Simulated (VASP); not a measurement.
# LuPb2 (I4/mmm) in VASP: a series of runs, part 3 of 3

VASP 6.6.1. Earlier steps stand in the parts before.

## 5. Electric field gradients, PBEsol (equal xx and yy strain of +1 %)

INCAR

```
SYSTEM = LuPb2
PREC = Accurate ; ENCUT = 520
EDIFF = 1E-8 ; ISMEAR = -1
SIGMA = 0.05 ; LREAL = .False.
LASPH = .True. ; NELM = 120
ALGO = Normal ; ISIF = 2
LWAVE = .False. ; LCHARG = .False.
GGA = PS ; LEFG = .True.
NBANDS = 34 ; GGA_COMPAT = .False.
```

KPOINTS

```
regular mesh
0
Gamma
  12 12 12
  0 0 0
```

POSCAR

```
LuPb2
1.0
   -1.8715805000      1.8715805000      6.5600000000
    1.8715805000     -1.8715805000      6.5600000000
    1.8715805000      1.8715805000     -6.5600000000
Lu Pb
1 2
Direct
    0.0000000000      0.0000000000      0.0000000000
    0.3330000000      0.3330000000      0.0000000000
    0.6670000000      0.6670000000      0.0000000000
```

Potentials or basis: VASP PAW PBE potentials, release 64 (Lu, Pb_d).

Command:

```console
> cat potpaw_PBE.64/Lu/POTCAR potpaw_PBE.64/Pb_d/POTCAR > POTCAR
> mpirun -np 1 vasp_std > vasp.out
```

OUTCAR:

```text
SYSTEM = LuPb2
   PREC = Accurate
   ENCUT = 520
   EDIFF = 1E-8
   ISMEAR = -1
   LREAL = .False.
   LASPH = .True.
   NELM = 120
   ISIF = 2
   GGA = PS

 ion  position               nearest neighbor table
   1  0.000  0.000  0.000-   2 3.44   3 3.44   3 3.44   3 3.44   3 3.44   2 3.44   2 3.44   2 3.44

   2  0.333  0.333  0.000-   3 3.43   3 3.43   3 3.43   3 3.43   1 3.44   1 3.44   1 3.44   1 3.44

   3  0.667  0.667  0.000-   2 3.43   2 3.43   2 3.43   2 3.43   1 3.44   1 3.44   1 3.44   1 3.44

  LATTYP: Found a body centered tetragonal cell.
 ALAT       =     3.7431610000
 C/A-ratio  =     3.5050589595

  Lattice vectors:

 A1 = (  -1.8715805000,   1.8715805000,   6.5600000000)
 A2 = (   1.8715805000,  -1.8715805000,   6.5600000000)
 A3 = (   1.8715805000,   1.8715805000,  -6.5600000000)

Analysis of symmetry for initial positions (statically):
=====================================================================
 Subroutine PRICEL returns:
 Original cell was already a primitive cell.

 Routine SETGRP: Setting up the symmetry group for a
 body centered tetragonal supercell.

 Subroutine GETGRP returns: Found 16 space group operations
 (whereof 16 operations were pure point group operations)
 out of a pool of 16 trial point group operations.

The static configuration has the point symmetry D_4h.

Analysis of symmetry for dynamics (positions and initial velocities):
=====================================================================
 Subroutine PRICEL returns:
 Original cell was already a primitive cell.

[... 170 lines left out ...]
      5     -11.4574      2.00000
      6     -11.3796      2.00000
[... 877 lines left out ...]
     33       9.8819      0.00000
     34      10.4209      0.00000

 [... further k-points ...]

------------------------ aborting loop because EDIFF is reached ----------------------------------------

  FORCE on cell =-STRESS in cart. coord.  units (eV):
  Direction    XX          YY          ZZ          XY          YZ          ZX
  --------------------------------------------------------------------------------------
  -------------------------------------------------------------------------------------
  Total       -2.3991417     -2.3991417     -2.8421302      0.0000000      0.0000000      0.0000000
  in kB      -41.8201533    -41.8201533    -49.5420189      0.0000000      0.0000000      0.0000000
  external PRESSURE =     -44.3941085 kB  Pullay stress =       0.0000000 kB

 VOLUME and BASIS-vectors are now :
 -----------------------------------------------------------------------------
  energy-cutoff  :      520.00
  volume of cell :       91.91
      direct lattice vectors                 reciprocal lattice vectors
    -1.871580500  1.871580500  6.560000000     0.000000000  0.267153884  0.076219512
     1.871580500 -1.871580500  6.560000000     0.267153884  0.000000000  0.076219512
     1.871580500  1.871580500 -6.560000000     0.267153884  0.267153884  0.000000000

 POSITION                                       TOTAL-FORCE (eV/Angst)
 -----------------------------------------------------------------------------------
      0.00000      0.00000      0.00000         0.000000      0.000000     -0.000000
      0.00000      0.00000      4.36896         0.000000      0.000000      0.334164
      0.00000      0.00000      8.75104        -0.000000     -0.000000     -0.334164
 -----------------------------------------------------------------------------------
    total drift:                                0.000000     -0.000000      0.000000

  FREE ENERGIE OF THE ION-ELECTRON SYSTEM (eV)
  ---------------------------------------------------
  free  energy   TOTEN  =       -13.1941923295 eV

  energy  without entropy=      -13.1724702176  energy(sigma->0) =      -13.18333127

 Electric field gradients (V/A^2)
---------------------------------------------------------------------
 ion       V_xx      V_yy      V_zz      V_xy      V_xz      V_yz
---------------------------------------------------------------------
   1     -41.743   -41.743    83.486     0.003     0.002     0.002
   2      40.322    40.322   -80.645     0.001     0.001     0.001
   3      40.322    40.322   -80.645     0.001     0.001     0.001
---------------------------------------------------------------------

 Electric field gradients after diagonalization (V/A^2)
 (convention: |V_zz| > |V_xx| > |V_yy|)
----------------------------------------------------------------------
 ion       V_xx      V_yy      V_zz     asymmetry (V_yy - V_xx)/ V_zz
----------------------------------------------------------------------
   1     -41.746   -41.740    83.486       0.000
   2      40.323    40.321   -80.645       0.000
   3      40.323    40.321   -80.645       0.000
----------------------------------------------------------------------

           NMR quadrupolar parameters

 Cq : quadrupolar parameter    Cq=e*Q*V_zz/h
 eta: asymmetry parameters     (V_yy - V_xx)/ V_zz
 Q  : nuclear electric quadrupole moment in mb (millibarn)
----------------------------------------------------------------------
 ion       Cq(MHz)       eta       Q (mb)
----------------------------------------------------------------------
   1       0.202       0.000       1.000
   2      -0.195       0.000       1.000
   3      -0.195       0.000       1.000
----------------------------------------------------------------------
```

stdout:

```text
POSCAR found type information on POSCAR LuPb
 POSCAR found :  2 types and       3 ions
 scaLAPACK will be used
 -----------------------------------------------------------------------------
|                                                                             |
|                                                                             |
|     You enforced a specific xc type in the INCAR file but a different       |
|     I HOPE YOU KNOW WHAT YOU ARE DOING!                                     |
|                                                                             |
 -----------------------------------------------------------------------------

 LDA part: xc-table for (Slater+PW92), standard interpolation
 POSCAR, INCAR and KPOINTS ok, starting setup
 FFT: planning ... GRIDC
 FFT: planning ... GRID_SOFT
 FFT: planning ... GRID
 WAVECAR not read
 entering main loop
ion   1

ion   2

ion   3
```

It took 24 min on 1 thread of Oxide Virtual Turin-like, shared host; peak memory 0.72 GiB.

Results:

```yaml
Free_energy: -13.1942 eV
Pressure: -4.4 GPa
Largest_force: 0.334 eV/Å
Band_gap_on_the_k_mesh: zero (an odd number of electrons rules out a gap without spin polarisation)
Largest_electric_field_gradient_by_atom: Lu +83.5; Pb -80.6 V/Å²
```

Forces in eV/Å, atoms in the order of the input:
```
Lu   0.000  0.000  0.000
Pb   0.000  0.000  0.334
Pb   0.000  0.000 -0.334
```

Electric field gradients, principal values (V/Å²):
| atom | least | middle | greatest (by size) |
| --- | --- | --- | --- |
| 1 Lu | -41.740 | -41.746 | 83.486 |
| 2 Pb | 40.321 | 40.323 | -80.645 |
| 3 Pb | 40.321 | 40.323 | -80.645 |

Caveat: the cell differs from its parent crystal (equal xx and yy strain of +1 %); the cell stands under tension; without QUAD_EFG the Cq values of the log hold for a quadrupole moment of 1 mb, not for the nuclei; the PAW data sets were made with another functional, which shifts forces and pressure a little; spin-orbit coupling is left out, which moves the levels of the heavy elements.

## 6. Overview

```tsv
cell	gap on the mesh (eV)	pressure (GPa)	largest force (eV/Å)
a = 7.017 Å, angles 149.6, 149.6, 43.6°, 3 atoms	none	-3.0	0.36
a = 7.064 Å, angles 149.6, 149.6, 43.6°, 3 atoms	none	-3.7	0.35
a = 7.074 Å, angles 149.3, 149.3, 43.9°, 3 atoms	none	-4.4	0.33
```

Alike in all rows: task electric field gradients; level PBEsol; potentials or basis VASP PAW PBE potentials, release 64 (Lu, Pb_d); no spin polarisation; k mesh 12 × 12 × 12; cutoff (eV) 520; smearing fermi-dirac 0.05 eV.

Caveats: the PAW data sets were made with another functional, which shifts forces and pressure a little; spin-orbit coupling is left out, which moves the levels of the heavy elements; the cell stands under tension (at least some runs).

Absolute energies hang on the potentials; compare differences alone.
